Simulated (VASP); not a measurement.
# KYTeSe (R3m) in VASP: a series of runs

KYTeSe is run at these levels: revPBE; tasks: single point, relaxation of cell and atoms.

Program: VASP 6.6.1. These are calculated values, not measurements. Logs are shortened: lines on timing, memory, paths and dates and some standing lists are left out, and cuts for length are marked.

## (1) The cell of the first run

It takes space group R3m (No. 160, trigonal). Conventional cell: a = 4.392 Å, b = 4.392 Å, c = 24.325 Å, α = 90.00°, β = 90.00°, γ = 120.00°. Within 4.2 Å of Te (site symmetry 3m) lie 3 Y at 3.11 Å and 3 K at 3.55 Å and 3 Se at 4.16 Å. Within 3.9 Å of Y (site symmetry 3m) lie 3 Se at 2.94 Å and 3 Te at 3.11 Å. Within 3.9 Å of Se (site symmetry 3m) lie 3 Y at 2.94 Å and 3 K at 3.44 Å. Within 4.6 Å of K (site symmetry 3m) lie 3 Se at 3.44 Å and 3 Te at 3.55 Å and 6 K at 4.39 Å and 3 Y at 4.58 Å.

## (2) Single point, revPBE

INCAR

```
SYSTEM = KYTeSe
PREC     = Accurate       ! precision mode
ENCUT    = 520            ! plane-wave cutoff, eV
EDIFF    = 1E-6           ! SCF threshold, eV
ISMEAR   = -1             ! smearing method
SIGMA    = 0.05           ! smearing width, eV
LREAL    = .False.        ! projectors in reciprocal space
LASPH    = .True.         ! aspherical terms in the spheres
NELM     = 100            ! most SCF steps
ALGO     = Normal         ! electronic algorithm
ISIF     = 2              ! what is computed and relaxed
LWAVE    = .False.        ! write WAVECAR
LCHARG   = .False.        ! write CHGCAR
GGA      = RE             ! functional
NBANDS   = 24             ! bands
```

KPOINTS

```
regular mesh
0
Gamma
  6 6 6
  0 0 0
```

POSCAR

```
KYTeSe
1.0
    2.1962427254      1.2680013287      8.1083212445
   -2.1962427254      1.2680013287      8.1083212445
    0.0000000000     -2.5360026574      8.1083212445
Te Y Se K
1 1 1 1
Direct
    0.2648464702      0.2648464702      0.2648464702
    0.0055812832      0.0055812832      0.0055812832
    0.7337959111      0.7337959111      0.7337959111
    0.4957763355      0.4957763355      0.4957763355
```

Potentials or basis: VASP PAW PBE potentials, release 64 (Te, Y_sv, Se, K_sv).

The run is started by

```sh
$ cat potpaw_PBE.64/Te/POTCAR potpaw_PBE.64/Y_sv/POTCAR potpaw_PBE.64/Se/POTCAR potpaw_PBE.64/K_sv/POTCAR > POTCAR
$ mpirun -np 1 vasp_std > vasp.out
```

OUTCAR:

```text
SYSTEM = KYTeSe
   PREC = Accurate
   ENCUT = 520
   EDIFF = 1E-6
   ISMEAR = -1
   LREAL = .False.
   LASPH = .True.
   NELM = 100
   ISIF = 2
   GGA = RE

 ion  position               nearest neighbor table
   1  0.265  0.265  0.265-   2 3.11   2 3.11   2 3.11   4 3.55   4 3.55   4 3.55
   2  0.006  0.006  0.006-   3 2.94   3 2.94   3 2.94   1 3.11   1 3.11   1 3.11
   3  0.734  0.734  0.734-   2 2.94   2 2.94   2 2.94
   4  0.496  0.496  0.496-   1 3.55   1 3.55   1 3.55

  LATTYP: Found a trigonal (rhomboedric) cell.
 ALAT       =     8.4956567070
 COS(alpha) =     0.8663414463

  Lattice vectors:

 A1 = (   2.1962427254,   1.2680013287,   8.1083212445)
 A2 = (  -2.1962427254,   1.2680013287,   8.1083212445)
 A3 = (   0.0000000000,  -2.5360026574,   8.1083212445)

Analysis of symmetry for initial positions (statically):
=====================================================================
 Subroutine PRICEL returns:
 Original cell was already a primitive cell.

 Routine SETGRP: Setting up the symmetry group for a
 trigonal (rhombohedral) supercell.

 Subroutine GETGRP returns: Found  6 space group operations
 (whereof  6 operations were pure point group operations)
 out of a pool of 12 trial point group operations.

The static configuration has the point symmetry C_3v.

Analysis of symmetry for dynamics (positions and initial velocities):
=====================================================================
 Subroutine PRICEL returns:
 Original cell was already a primitive cell.

 Routine SETGRP: Setting up the symmetry group for a
 trigonal (rhombohedral) supercell.

 Subroutine GETGRP returns: Found  6 space group operations
 (whereof  6 operations were pure point group operations)
 out of a pool of 12 trial point group operations.

The dynamic configuration has the point symmetry C_3v.

 Subroutine INISYM returns: Found  6 space group operations
 (whereof  6 operations are pure point group operations),
 and found     1 'primitive' translations

----------------------------------------------------------------------------------------

                                     Primitive cell

  volume of cell :     135.4822

  direct lattice vectors                    reciprocal lattice vectors
     2.196242725  1.268001329  8.108321245     0.227661540  0.131440451  0.041110030
    -2.196242725  1.268001329  8.108321245    -0.227661540  0.131440451  0.041110030
     0.000000000 -2.536002657  8.108321245     0.000000000 -0.262880902  0.041110030

  length of vectors
     8.495656707  8.495656707  8.495656707     0.266075935  0.266075935  0.266075935

  position of ions in fractional coordinates (direct lattice)
     0.264846470  0.264846470  0.264846470
     0.005581283  0.005581283  0.005581283
     0.733795911  0.733795911  0.733795911
     0.495776335  0.495776335  0.495776335

  ion indices of the primitive-cell ions
   primitive index   ion index
                 1           1
                 2           2
                 3           3
                 4           4

----------------------------------------------------------------------------------------

 KPOINTS: regular mesh

Automatic generation of k-mesh.
 Grid dimensions read from file:
 generate k-points for:    6    6    6

 Generating k-lattice:

  Cartesian coordinates                     Fractional coordinates (reciprocal lattice)
     0.037943590  0.021906742  0.006851672     0.166666667  0.000000000 -0.000000000
    -0.037943590  0.021906742  0.006851672     0.000000000  0.166666667 -0.000000000
     0.000000000 -0.043813484  0.006851672    -0.000000000 -0.000000000  0.166666667

  Length of vectors
     0.044345989  0.044345989  0.044345989

  Shift w.r.t. Gamma in fractional coordinates (k-lattice)
     0.000000000  0.000000000  0.000000000

 Subroutine IBZKPT returns following result:
 ===========================================

 Found     32 irreducible k-points:

 Following reciprocal coordinates:
            Coordinates               Weight
  0.000000  0.000000  0.000000      1.000000
  0.166667 -0.000000  0.000000      6.000000
  0.333333 -0.000000  0.000000      6.000000
  0.500000 -0.000000  0.000000      3.000000
  0.166667  0.166667  0.000000      6.000000
  0.333333  0.166667  0.000000     12.000000
[... 16 lines left out ...]
  0.500000  0.500000  0.166667      6.000000
 -0.333333  0.500000  0.166667     12.000000
 [... further k-points ...]
   k-points           NKPTS =     32   k-points in BZ     NKDIM =     32   number of bands    NBANDS=     24
   number of dos      NEDOS =    301   number of ions     NIONS =      4
   total plane-waves  NPLWV = 262144
   dimension x,y,z NGX =    64 NGY =   64 NGZ =   64
   dimension x,y,z NGXF=   128 NGYF=  128 NGZF=  128
   ions per type =               1   1   1   1
   NGX,Y,Z   is equivalent  to a cutoff of  12.52, 12.52, 12.52 a.u.
   NGXF,Y,Z  is equivalent  to a cutoff of  25.05, 25.05, 25.05 a.u.
 SYSTEM =  KYTeSe
   PREC   = accura    normal or accurate (medium, high low for compatibility)
   ISTART =      0    job   : 0-new  1-cont  2-samecut
   ICHARG =      2    charge: 1-file 2-atom 10-const
   ISPIN  =      1    spin polarized calculation?
   LNONCOLLINEAR =      F non collinear calculations
   LSORBIT =      F    spin-orbit coupling
   LASPH  =      T    aspherical Exc in radial PAW
   ENCUT  =  520.0 eV  38.22 Ry    6.18 a.u.  15.80 15.80 15.80*2*pi/ulx,y,z
   NELM   =    100;   NELMIN=  2; NELMDL= -5     # of ELM steps
   EDIFF  = 0.1E-05   stopping-criterion for ELM
   LREAL  =      F    real-space projection
   EDIFFG = 0.1E-04   stopping-criterion for IOM
   NSW    =      0    number of steps for IOM
   IBRION =     -1    ionic relax: 0-MD 1-quasi-New 2-CG
   NFREE  =      0    steps in history (QN), initial steepest desc. (CG)
   ISIF   =      2    stress and relaxation
   ISYM   =      2    0-nonsym 1-usesym 2-fastsym
   POTIM  = 0.5000    time-step for ionic-motion
   TEBEG  =    0.0;   TEEND  =   0.0 temperature during run
   PSTRESS=    0.0 pullay stress
   NELECT =      32.0000    total number of electrons
   NUPDOWN=      -1.0000    fix difference up-down
   EMIN   =  10.00;   EMAX   =-10.00  energy-range for DOS
   EFERMI =   0.00;   METHOD = LEGACY
   ISMEAR =    -1;   SIGMA  =   0.05  broadening in eV -4-tet -1-fermi 0-gaus
   EFERMI_NEDOS =   21; number of points for ismear=-14 and -15
   IALGO  =     38    algorithm
   IMIX   =      4    mixing-type and parameters
     AMIX     =   0.40;   BMIX     =  1.00
     AMIX_MAG =   1.60;   BMIX_MAG =  1.00
  volume/ion in A,a.u.               =      33.87       228.57
  Fermi-wavevector in a.u.,A,eV,Ry     =   1.011962  1.912330 13.933270  1.024066
  Thomas-Fermi vector in A             =   2.145043
   LORBIT       =      0    0 simple, 1 ext, 2 COOP (PROOUT), +10 PAW based schemes
   GGA     = RE    functional components
   LHFCALC =     F    Hartree Fock is set to
   AEXX    =    0.0000 exact exchange contribution
   IVDW    =     0    specifies the selected vdW correction
   LEPSILON=     F    determine dielectric tensor
   LRPA    =     F    only Hartree local field effects (RPA)
 non-spin polarized calculation
  energy-cutoff  :      520.00
  volume of cell :      135.48
 maximum number of plane-waves:      3663
   NGX = 31   NGY = 31   NGZ = 31

 number of electron      32.0000000 magnetization

 Free energy of the ion-electron system (eV)
  ---------------------------------------------------
  ext. energy  EPLUGINS =         0.00000000
  ---------------------------------------------------
  free energy    TOTEN  =       -19.48292643 eV

  energy without entropy =      -19.48292642  energy(sigma->0) =      -19.48292642

 E-fermi :   3.0386     XC(G=0):  -8.1867

 val. band max:        2.2546453829   @ k =   0.0000   0.0000   0.0000
 cond. band min:       3.8141815306   @ k =   0.5000   0.5000   0.0000
 fundamental gap:      1.5595361477
 Fermi energy:         3.0385708956

 k-point     1 :       0.0000    0.0000    0.0000
  band No.  band energies     occupation
      1     -40.4924      2.00000
      2     -27.9156      2.00000
      3     -20.4733      2.00000
      4     -20.4041      2.00000
      5     -20.4041      2.00000
      6     -11.3990      2.00000
[... 16 lines left out ...]
     23       6.7009      0.00000
     24       7.9211      0.00000

 k-point     2 :       0.1667   -0.0000    0.0000
  band No.  band energies     occupation
      1     -40.4916      2.00000
      2     -27.9139      2.00000
      3     -20.4688      2.00000
      4     -20.4229      2.00000
      5     -20.4080      2.00000
      6     -11.3976      2.00000
[... 16 lines left out ...]
     23       7.4645      0.00000
     24       8.2797      0.00000

 k-point     3 :       0.3333   -0.0000    0.0000
  band No.  band energies     occupation
      1     -40.4901      2.00000
      2     -27.9106      2.00000
      3     -20.4637      2.00000
      4     -20.4562      2.00000
      5     -20.4157      2.00000
      6     -11.4590      2.00000
[... 16 lines left out ...]
     23       7.3184      0.00000
     24       8.1243      0.00000

 k-point     4 :       0.5000   -0.0000    0.0000
  band No.  band energies     occupation
      1     -40.4893      2.00000
      2     -27.9089      2.00000
      3     -20.4796      2.00000
      4     -20.4541      2.00000
      5     -20.4196      2.00000
      6     -11.4896      2.00000
[... 16 lines left out ...]
     23       7.5443      0.00000
     24       7.7358      0.00000

 k-point     5 :       0.1667    0.1667    0.0000
  band No.  band energies     occupation
      1     -40.4916      2.00000
      2     -27.9139      2.00000
      3     -20.4688      2.00000
      4     -20.4229      2.00000
      5     -20.4080      2.00000
      6     -11.3980      2.00000
[... 451 lines left out ...]
 k-point    22 :      -0.1667    0.3333    0.1667
  band No.  band energies     occupation
      1     -40.4893      2.00000
      2     -27.9089      2.00000
      3     -20.4695      2.00000
      4     -20.4545      2.00000
      5     -20.4295      2.00000
      6     -11.4719      2.00000
[... 16 lines left out ...]
     23       7.3840      0.00000
     24       8.0614      0.00000

 k-point    23 :       0.5000    0.5000    0.1667
  band No.  band energies     occupation
      1     -40.4901      2.00000
      2     -27.9106      2.00000
      3     -20.4637      2.00000
      4     -20.4562      2.00000
      5     -20.4157      2.00000
      6     -11.4583      2.00000
[... 16 lines left out ...]
     23       7.2523      0.00000
     24       7.7289      0.00000

 k-point    24 :      -0.3333    0.5000    0.1667
  band No.  band energies     occupation
      1     -40.4893      2.00000
      2     -27.9089      2.00000
      3     -20.4695      2.00000
      4     -20.4545      2.00000
      5     -20.4295      2.00000
      6     -11.4716      2.00000
[... 16 lines left out ...]
     23       7.5908      0.00000
     24       8.1292      0.00000

 [... further k-points ...]

------------------------ aborting loop because EDIFF is reached ----------------------------------------

  FORCE on cell =-STRESS in cart. coord.  units (eV):
  Direction    XX          YY          ZZ          XY          YZ          ZX
  --------------------------------------------------------------------------------------
  -------------------------------------------------------------------------------------
  Total        0.0298891      0.0298891      0.0466368     -0.0000000      0.0000000      0.0000000
  in kB        0.3534612      0.3534612      0.5515149     -0.0000000      0.0000000      0.0000000
  external PRESSURE =       0.4194791 kB  Pullay stress =       0.0000000 kB

 VOLUME and BASIS-vectors are now :
 -----------------------------------------------------------------------------
  energy-cutoff  :      520.00
  volume of cell :      135.48
      direct lattice vectors                 reciprocal lattice vectors
     2.196242725  1.268001329  8.108321245     0.227661540  0.131440451  0.041110030
    -2.196242725  1.268001329  8.108321245    -0.227661540  0.131440451  0.041110030
     0.000000000 -2.536002657  8.108321245     0.000000000 -0.262880902  0.041110030

 POSITION                                       TOTAL-FORCE (eV/Angst)
 -----------------------------------------------------------------------------------
      0.00000      0.00000      6.44238         0.000000      0.000000     -0.005484
      0.00000      0.00000      0.13576         0.000000      0.000000      0.001835
      0.00000      0.00000     17.84956         0.000000     -0.000000      0.010153
      0.00000      0.00000     12.05974         0.000000     -0.000000     -0.006504
 -----------------------------------------------------------------------------------
    total drift:                                0.000000     -0.000000      0.000168

  FREE ENERGIE OF THE ION-ELECTRON SYSTEM (eV)
  ---------------------------------------------------
  free  energy   TOTEN  =       -19.4829264307 eV

  energy  without entropy=      -19.4829264151  energy(sigma->0) =      -19.48292642
```

Wall time 4.1 min (1 thread of Intel Xeon Platinum 8488C (Sapphire Rapids), shared host); peak memory 0.66 GiB.

What came out:

| Item | Value |
| --- | --- |
| Free energy | -19.4829 eV |
| Pressure | 0.0 GPa |
| Largest force | 0.010 eV/Å |
| Band gap on the k mesh | 1.56 eV (least direct gap 2.38 eV) |

Forces in eV/Å, atoms in the order of the input:
```
Te   0.000  0.000 -0.005
Y    0.000  0.000  0.002
Se   0.000  0.000  0.010
K    0.000  0.000 -0.007
```

Caveat: the PAW data sets were made with another functional, which shifts forces and pressure a little; spin-orbit coupling is left out, which moves the levels of the heavy elements.

## (3) Relaxation of cell and atoms, revPBE

This run uses another cell than the first one, of 33.20 Å³/atom.

INCAR

```
PREC = Accurate
ENCUT = 600
EDIFF = 1E-6
ISMEAR = -1
SIGMA = 0.05
LREAL = False
LASPH = True
NELM = 100
ALGO = Normal
ISIF = 3
LWAVE = False
LCHARG = False
GGA = RE
IBRION = 2
NSW = 70
EDIFFG = -0.02
```

KPOINTS

```
Automatic mesh
0
Gamma
  6 6 6
```

POSCAR

```
KYTeSe
1.0
    2.1932516300      1.2662744200      7.9692565700
   -2.1932516300      1.2662744200      7.9692565700
    0.0000000000     -2.5325488400      7.9692565700
Te Y Se K
1 1 1 1
Direct
    0.2633417500      0.2633417500      0.2633417500
    0.0000000000      0.0000000000      0.0000000000
    0.7366582500      0.7366582500      0.7366582500
    0.5000000000      0.5000000000      0.5000000000
```

Potentials or basis: VASP PAW PBE potentials, release 64 (Te, Y_sv, Se, K_sv).

The run is started by

```sh
$ cat potpaw_PBE.64/Te/POTCAR potpaw_PBE.64/Y_sv/POTCAR potpaw_PBE.64/Se/POTCAR potpaw_PBE.64/K_sv/POTCAR > POTCAR
$ mpirun -np 1 vasp_std > vasp.out
```

Run time: 35 min. Hardware: 1 thread of Intel Xeon Platinum 8488C (Sapphire Rapids), shared host; peak memory 0.9 GiB.

Results (log left out):

| Property | Result |
| --- | --- |
| Free energy | -19.4833 eV |
| Relaxed volume | 33.90 Å³/atom |
| Relaxed cell | a = 8.498 Å, b = 8.498 Å, c = 8.498 Å, α = 29.97°, β = 29.97°, γ = 29.97° |
| Space group after relaxing (to 0.1 Å) | R3m (No. 160) |
| Energy gained by relaxing | 34.4 meV/atom |
| Ionic steps | 11 |
| Pressure after relaxing | 0.0 GPa |
| Largest force after relaxing | 0.012 eV/Å |
| Band gap on the k mesh | 1.56 eV (least direct gap 2.38 eV) |

Forces in eV/Å, atoms in the order of the input:
```
Te   0.000  0.000 -0.004
Y    0.000  0.000  0.012
Se   0.000  0.000  0.001
K    0.000  0.000 -0.009
```

The path:
```tsv
step	energy change (eV)	largest force (eV/Å)	pressure (GPa)	volume (Å³)
1	0.0000	1.3718	0.63	132.80
2	-0.0939	0.6056	-0.23	135.32
3	-0.1134	0.3242	-0.71	137.04
4	-0.1284	0.1880	0.21	134.09
5	-0.1284	0.1818	0.24	133.98
6	-0.1328	0.1270	0.17	134.56
7	-0.1370	0.0576	-0.02	136.13
8	-0.1370	0.0543	-0.01	135.99
9	-0.1373	0.0336	-0.02	135.95
10	-0.1375	0.0416	-0.03	135.88
11	-0.1378	0.0124	0.01	135.60
```

Final structure:
```
CELL_PARAMETERS angstrom
2.19695 1.26841 8.11028
-2.19695 1.26841 8.11028
0.00000 -2.53682 8.11028
ATOMIC_POSITIONS crystal
Te 0.26485 0.26485 0.26485
Y 0.00554 0.00554 0.00554
Se 0.73382 0.73382 0.73382
K 0.49580 0.49580 0.49580
```

Levels at points of the mesh, in eV from the valence-band top:
| k point | band 14 | band 15 | band 16 | band 17 | band 18 | band 19 |
| --- | --- | --- | --- | --- | --- | --- |
| (0.00, 0.00, 0.00) | -0.62 | 0.00 | 0.00 | 2.40 | 2.40 | 2.47 |
| (0.50, 0.00, 0.00) | -1.73 | -1.37 | -0.84 | 1.82 | 3.48 | 3.57 |
| (0.50, 0.50, 0.00) | -1.66 | -1.14 | -0.82 | 1.56 | 3.46 | 3.56 |
| (0.50, 0.50, 0.50) | -1.44 | -0.08 | -0.08 | 2.42 | 2.42 | 2.61 |

Caveat: the PAW data sets were made with another functional, which shifts forces and pressure a little; spin-orbit coupling is left out, which moves the levels of the heavy elements. A k mesh can miss the band edges.
